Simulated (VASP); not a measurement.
# SrZrO3: from the relaxed cell to its vibrations, part 2 of 2

What lattice, stiffness and vibrations does SrZrO3 have at one level of theory? The starting structure is a measured crystal structure from the Crystallography Open Database. All runs use PBEsol.

VASP 6.6.1.

So far. Step 3 (Elastic constants): The elastic tensor has C11 = 345.7, C12 = 75.7, C44 = 75.2 GPa; its Hill averages are a bulk modulus of 165.7 and a shear modulus of 95.2 GPa. Step 4 (Modes of the relaxed cell): The zone-centre modes at 14.122 Å³ an atom are T1u (3) 570.6, T1u (2) 194.0, T2u 94.4, T1u (1) -78.1 cm⁻¹.

### Step 5. Modes at 0.97 of that volume

Level of this step: PBEsol; plane waves and PAW (Zr_sv, Sr_sv, O) (VASP).

Shape and positions were first relaxed at this volume, in a run that isn't shown.

File INCAR:

```
SYSTEM = SrZrO3
PREC = Accurate
ENCUT = 560
EDIFF = 1E-08
NELM = 100
ISMEAR = 0
SIGMA = 0.03
LREAL = .FALSE.
ALGO = Normal
GGA = PS
NBANDS = 26
LASPH = .TRUE.
LORBIT = 11
LWAVE = .FALSE.
LCHARG = .FALSE.
KPAR = 8
IBRION = 8
LEPSILON = .TRUE.
LPEAD = .TRUE.
ISIF = 2
```

File POSCAR:

```
SrZrO3
1.0
    4.0914225354      0.0000000000      0.0000000000
    0.0000000000      4.0914225354      0.0000000000
    0.0000000000      0.0000000000      4.0914225354
Zr Sr O
1 1 3
Direct
    0.0000000000      0.0000000000      0.0000000000
    0.5000000000      0.5000000000      0.5000000000
    0.0000000000      0.0000000000      0.5000000000
    0.0000000000      0.5000000000      0.0000000000
    0.5000000000      0.0000000000      0.0000000000
```

File KPOINTS:

```
Automatic mesh
0
Gamma
8 8 8
0 0 0
```

PAW data sets: Zr_sv, Sr_sv and O (PBE family, release 64).

Launch:

```bash
mpirun -np 8 vasp_std
```

What it wrote:

```text
[... set-up lines as in an earlier step ...]
 entering main loop
       N       E                     dE             d eps       ncg     rms          rms(c)
DAV:   1     0.321621392837E+03    0.32162E+03   -0.23703E+04  1820   0.163E+03
DAV:   2    -0.291826719841E+02   -0.35080E+03   -0.34263E+03  2190   0.385E+02
DAV:   3    -0.490398691478E+02   -0.19857E+02   -0.19795E+02  2774   0.890E+01
DAV:   4    -0.497267428913E+02   -0.68687E+00   -0.68604E+00  2708   0.127E+01
[...]
DAV:  16    -0.431070342426E+02   -0.18626E-07   -0.62385E-08  2328   0.142E-03    0.881E-04
DAV:  17    -0.431070341658E+02    0.76864E-07   -0.13298E-08  1522   0.856E-04    0.211E-04
DAV:  18    -0.431070341698E+02   -0.40041E-08   -0.13810E-09  1146   0.259E-04
   1 F= -.43107034E+02 E0= -.43107034E+02  d E =-.307952E-25
 Linear response reoptimize wavefunctions to high precision
DAV:   1    -0.431070341721E+02   -0.23788E-08   -0.45166E-10  1280   0.139E-04
DAV:   2    -0.431070341723E+02   -0.13233E-09   -0.13402E-10  1100   0.611E-05
[...]
RMM:  19    -0.367745526834E+00   -0.98389E-08   -0.14277E-07 14844   0.215E-04    0.659E-05
 first order change of Fermi-energy   0.29355E-03
 force on displaced ion       3 direction 1 :  -1.007   0.000   0.000
 Born effective charge ion    3 direction 1 :  -1.867   0.000   0.000
 Linear response progress:
  Degree of freedom:   4/  4
       N       E                     dE             d eps       ncg     rms          rms(c)
RMM:   1    -0.386681224106E+00   -0.38668E+00    0.19178E-01  7402   0.282E+00
RMM:   2    -0.373189489679E+00    0.13492E-01   -0.44026E-02  6981   0.610E-01    0.168E-01
RMM:   3    -0.374875467591E+00   -0.16860E-02   -0.50810E-03  6905   0.261E-01    0.981E-02
RMM:   4    -0.376887511584E+00   -0.20120E-02   -0.16639E-03  7311   0.159E-01    0.338E-02
[...]
RMM:  14    -0.377355356331E+00    0.46078E-06   -0.33039E-06  8749   0.484E-04    0.213E-04
RMM:  15    -0.377355155379E+00    0.20095E-06   -0.22039E-06  9083   0.370E-04    0.216E-04
RMM:  16    -0.377355021141E+00    0.13424E-06   -0.17025E-06  8086   0.356E-04    0.187E-04
 first order change of Fermi-energy  -0.49794E-03
 force on displaced ion       3 direction 3 :  -0.000  -0.000 -19.670
 Born effective charge ion    3 direction 3 :   0.000   0.000  -4.850
 Born effective charges drift removed
 Linear response finished
```

Run time: 12 min. Hardware: 8 MPI ranks of AMD EPYC 7R43, shared host; peak memory 6.4 GiB.

OUTCAR, selected parts (step 5):

```text
  Total        2.2921754      2.2921754      2.2921754      0.0000000     -0.0000000      0.0000000
  in kB       53.6210652     53.6210652     53.6210652      0.0000000     -0.0000000      0.0000000
  external PRESSURE =      53.6210652 kB  Pullay stress =       0.0000000 kB

 POSITION                                       TOTAL-FORCE (eV/Angst)
 -----------------------------------------------------------------------------------
      0.00000      0.00000      0.00000         0.000000      0.000000      0.000000
      2.04571      2.04571      2.04571         0.000000      0.000000      0.000000
      0.00000      0.00000      2.04571         0.000000      0.000000      0.000000
      0.00000      2.04571      0.00000         0.000000      0.000000      0.000000
      2.04571      0.00000      0.00000         0.000000      0.000000      0.000000
 -----------------------------------------------------------------------------------
    total drift:                                0.000000      0.000000     -0.000000

 MACROSCOPIC STATIC DIELECTRIC TENSOR (including local field effects in DFT)
 ------------------------------------------------------
           4.627456    -0.000000    -0.000000
          -0.000000     4.627456    -0.000000
           0.000000     0.000000     4.627456
 ------------------------------------------------------

 MACROSCOPIC STATIC DIELECTRIC TENSOR IONIC CONTRIBUTION
 ------------------------------------------------------
           5.295464    -0.000000    -0.000000
          -0.000000     5.295464    -0.000000
           0.000000     0.000000     5.295464
 ------------------------------------------------------

[... 1 part as in an earlier step ...]

[... 1 further part left out ...]
```

The zone-centre modes at 13.698 Å³ an atom are T1u (3) 614.5, T1u (2) 189.8, T2u 57.9, T1u (1) -76.5 cm⁻¹.

### Step 6. Modes at 1.03 of that volume

Shape and positions were first relaxed at this volume, in a run that isn't shown.

INCAR is that of step 5.

Edit POSCAR of step 5 so:

```diff
@@ -2,5 +2,5 @@
 1.0
-    4.0914225354      0.0000000000      0.0000000000
-    0.0000000000      4.0914225354      0.0000000000
-    0.0000000000      0.0000000000      4.0914225354
+    4.1740998112      0.0000000000      0.0000000000
+    0.0000000000      4.1740998112      0.0000000000
+    0.0000000000      0.0000000000      4.1740998112
 Zr Sr O
```

KPOINTS is that of step 5.

Launch:

```bash
mpirun -np 8 vasp_std
```

What it wrote:

```text
[... set-up lines as in an earlier step ...]
 entering main loop
       N       E                     dE             d eps       ncg     rms          rms(c)
DAV:   1     0.323207382978E+03    0.32321E+03   -0.23496E+04  1820   0.161E+03
DAV:   2    -0.289051387435E+02   -0.35211E+03   -0.34275E+03  2234   0.384E+02
DAV:   3    -0.491677013061E+02   -0.20263E+02   -0.20202E+02  2764   0.889E+01
DAV:   4    -0.498898986276E+02   -0.72220E+00   -0.72119E+00  2746   0.130E+01
[...]
DAV:  14    -0.431164033599E+02    0.24895E-06   -0.20628E-06  2476   0.113E-02    0.505E-03
DAV:  15    -0.431164031043E+02    0.25560E-06   -0.35772E-07  2336   0.382E-03    0.800E-04
DAV:  16    -0.431164031053E+02   -0.10523E-08   -0.47174E-08  2280   0.123E-03
   1 F= -.43116403E+02 E0= -.43116403E+02  d E =-.378702E-29
 Linear response reoptimize wavefunctions to high precision
DAV:   1    -0.431164030446E+02    0.60717E-07   -0.12830E-08  2130   0.801E-04
DAV:   2    -0.431164030446E+02   -0.22283E-10   -0.85973E-10  1232   0.206E-04
 Linear response to external field (no local field effect), progress :
[...]
RMM:  23    -0.367319374897E+00    0.18552E-08   -0.26940E-08 13549   0.789E-05    0.221E-05
 first order change of Fermi-energy   0.46668E-04
 force on displaced ion       3 direction 1 :  -1.521   0.000   0.000
 Born effective charge ion    3 direction 1 :  -1.852   0.000   0.000
 Linear response progress:
  Degree of freedom:   4/  4
       N       E                     dE             d eps       ncg     rms          rms(c)
RMM:   1    -0.385352555263E+00   -0.38535E+00    0.19541E-01  7334   0.279E+00
RMM:   2    -0.372033362421E+00    0.13319E-01   -0.41081E-02  6943   0.588E-01    0.157E-01
RMM:   3    -0.373636823727E+00   -0.16035E-02   -0.48256E-03  6924   0.254E-01    0.929E-02
RMM:   4    -0.375497051790E+00   -0.18602E-02   -0.15587E-03  7294   0.155E-01    0.328E-02
[...]
RMM:  24    -0.375919519136E+00   -0.33503E-07    0.42600E-09  9032   0.700E-05    0.400E-06
RMM:  25    -0.375919538640E+00   -0.19504E-07   -0.13218E-07  8936   0.648E-05    0.156E-06
RMM:  26    -0.375919533488E+00    0.51523E-08    0.73584E-09  8568   0.614E-05    0.149E-06
 first order change of Fermi-energy  -0.86786E-03
 force on displaced ion       3 direction 3 :  -0.000   0.000 -14.173
 Born effective charge ion    3 direction 3 :   0.000   0.000  -4.877
 Born effective charges drift removed
 Linear response finished
```

The job ended after 14 min (8 MPI ranks; peak memory 6.5 GiB).

Parts of OUTCAR (step 6):

```text
  Total       -2.0756133     -2.0756133     -2.0756133      0.0000000      0.0000000     -0.0000000
  in kB      -45.7265612    -45.7265612    -45.7265612      0.0000000      0.0000000     -0.0000000
  external PRESSURE =     -45.7265612 kB  Pullay stress =       0.0000000 kB

 POSITION                                       TOTAL-FORCE (eV/Angst)
 -----------------------------------------------------------------------------------
      0.00000      0.00000      0.00000         0.000000      0.000000      0.000000
      2.08705      2.08705      2.08705         0.000000      0.000000      0.000000
      0.00000      0.00000      2.08705         0.000000      0.000000      0.000000
      0.00000      2.08705      0.00000         0.000000      0.000000      0.000000
      2.08705      0.00000      0.00000         0.000000      0.000000      0.000000
 -----------------------------------------------------------------------------------
    total drift:                                0.000000      0.000000     -0.000000

 MACROSCOPIC STATIC DIELECTRIC TENSOR (including local field effects in DFT)
 ------------------------------------------------------
           4.649434     0.000000    -0.000000
           0.000000     4.649434     0.000000
           0.000000     0.000000     4.649434
 ------------------------------------------------------

 MACROSCOPIC STATIC DIELECTRIC TENSOR IONIC CONTRIBUTION
 ------------------------------------------------------
           7.929186    -0.000000    -0.000000
          -0.000000     7.929186     0.000000
          -0.000000     0.000000     7.929186
 ------------------------------------------------------

[... 1 part as in an earlier step ...]

[... 1 further part left out ...]
```

The log as kept lacks single lines of electronic cycles.

The zone-centre modes at 14.545 Å³ an atom are T1u (3) 528.4, T1u (2) 194.2, T2u 112.1, T1u (1) -84.3 cm⁻¹.

### Step 7. The runs compared

```tsv
run	volume (Å³/atom)	T1u (3)	T1u (2)	T2u	T1u (1)	core minutes
relaxation	14.122	-	-	-	-	2.64
elastic constants	14.122	-	-	-	-	133.0
modes of the relaxed cell	14.122	570.6	194.0	94.4	-78.1	129.0
modes at 0.97 of that volume	13.698	614.5	189.8	57.9	-76.5	92.7
modes at 1.03 of that volume	14.545	528.4	194.2	112.1	-84.3	112.0
```

Modes are in cm⁻¹, degenerate ones as one, matched by symmetry and order. A number in brackets counts the listed modes of one symmetry from the lowest. The symmetry labels come from an automatic analysis and can be wrong where levels nearly coincide. Core minutes are wall time times ranks of the run shown, on a shared host.

### Step 8. What came out

| Quantity | Value |
| --- | --- |
| relaxed volume | 14.12 Å³/atom |
| bulk modulus from two volumes | 165 GPa |
| Hill shear modulus | 95.2 GPa |
| mode T1u (3) | 570.6 cm⁻¹ |
| mode T1u (2) | 194.0 cm⁻¹ |
| mode T2u | 94.4 cm⁻¹ |
| mode T1u (1) | -78.1 cm⁻¹ |
| Grüneisen parameter of T1u (3) | 2.52 |
| Grüneisen parameter of T1u (2) | -0.38 |
| Grüneisen parameter of T2u | -11.02 |

In words: At the PBEsol level SrZrO3 relaxes to 14.12 Å³ an atom. The bulk modulus is 164.9 GPa from the pressures at two volumes and 165.7 GPa as the Hill average of the elastic tensor, so the two routes agree. The mode Grüneisen parameters, from the cells at 0.97 and 1.03 of the volume, run from -11.02 (T2u) to 2.52 (T1u (3)). Levels that come within 1 cm⁻¹ of another or under 2 cm⁻¹, or whose frequency doesn't run one way with the volume, are left out of this. For T2u the slope differs between compression and expansion, so this parameter is only a rough mean. Soft modes change by more than one parameter describes: T1u (1) goes from -76.5 to -84.3 cm⁻¹ between the two cells. Imaginary modes appear in the modes of the relaxed cell, modes at 0.97 of that volume and modes at 1.03 of that volume, given as negative numbers, so the symmetric structure may be unstable. The dielectric constants and Born charges in the logs aren't compared here; at a small gap they can be far off, and in a run without a gap they mean nothing. The frequencies are harmonic, and the splitting of polar modes by their long-range field is left out. All values are for a static lattice. Further runs on this material are not shown.

[Lines on the potential files, build, host, timing and source positions are cut from VASP's logs without a mark.]

[Logs are printed without paths, hosts, clocks, repeated set-up lines and the standing remarks that a program may print on its own settings, such as how far it seeks lower states.]

[Hosts, paths, dates, database ids (printed as entryN), source tags and the programs' standing remarks are cut or masked in the printed files.]
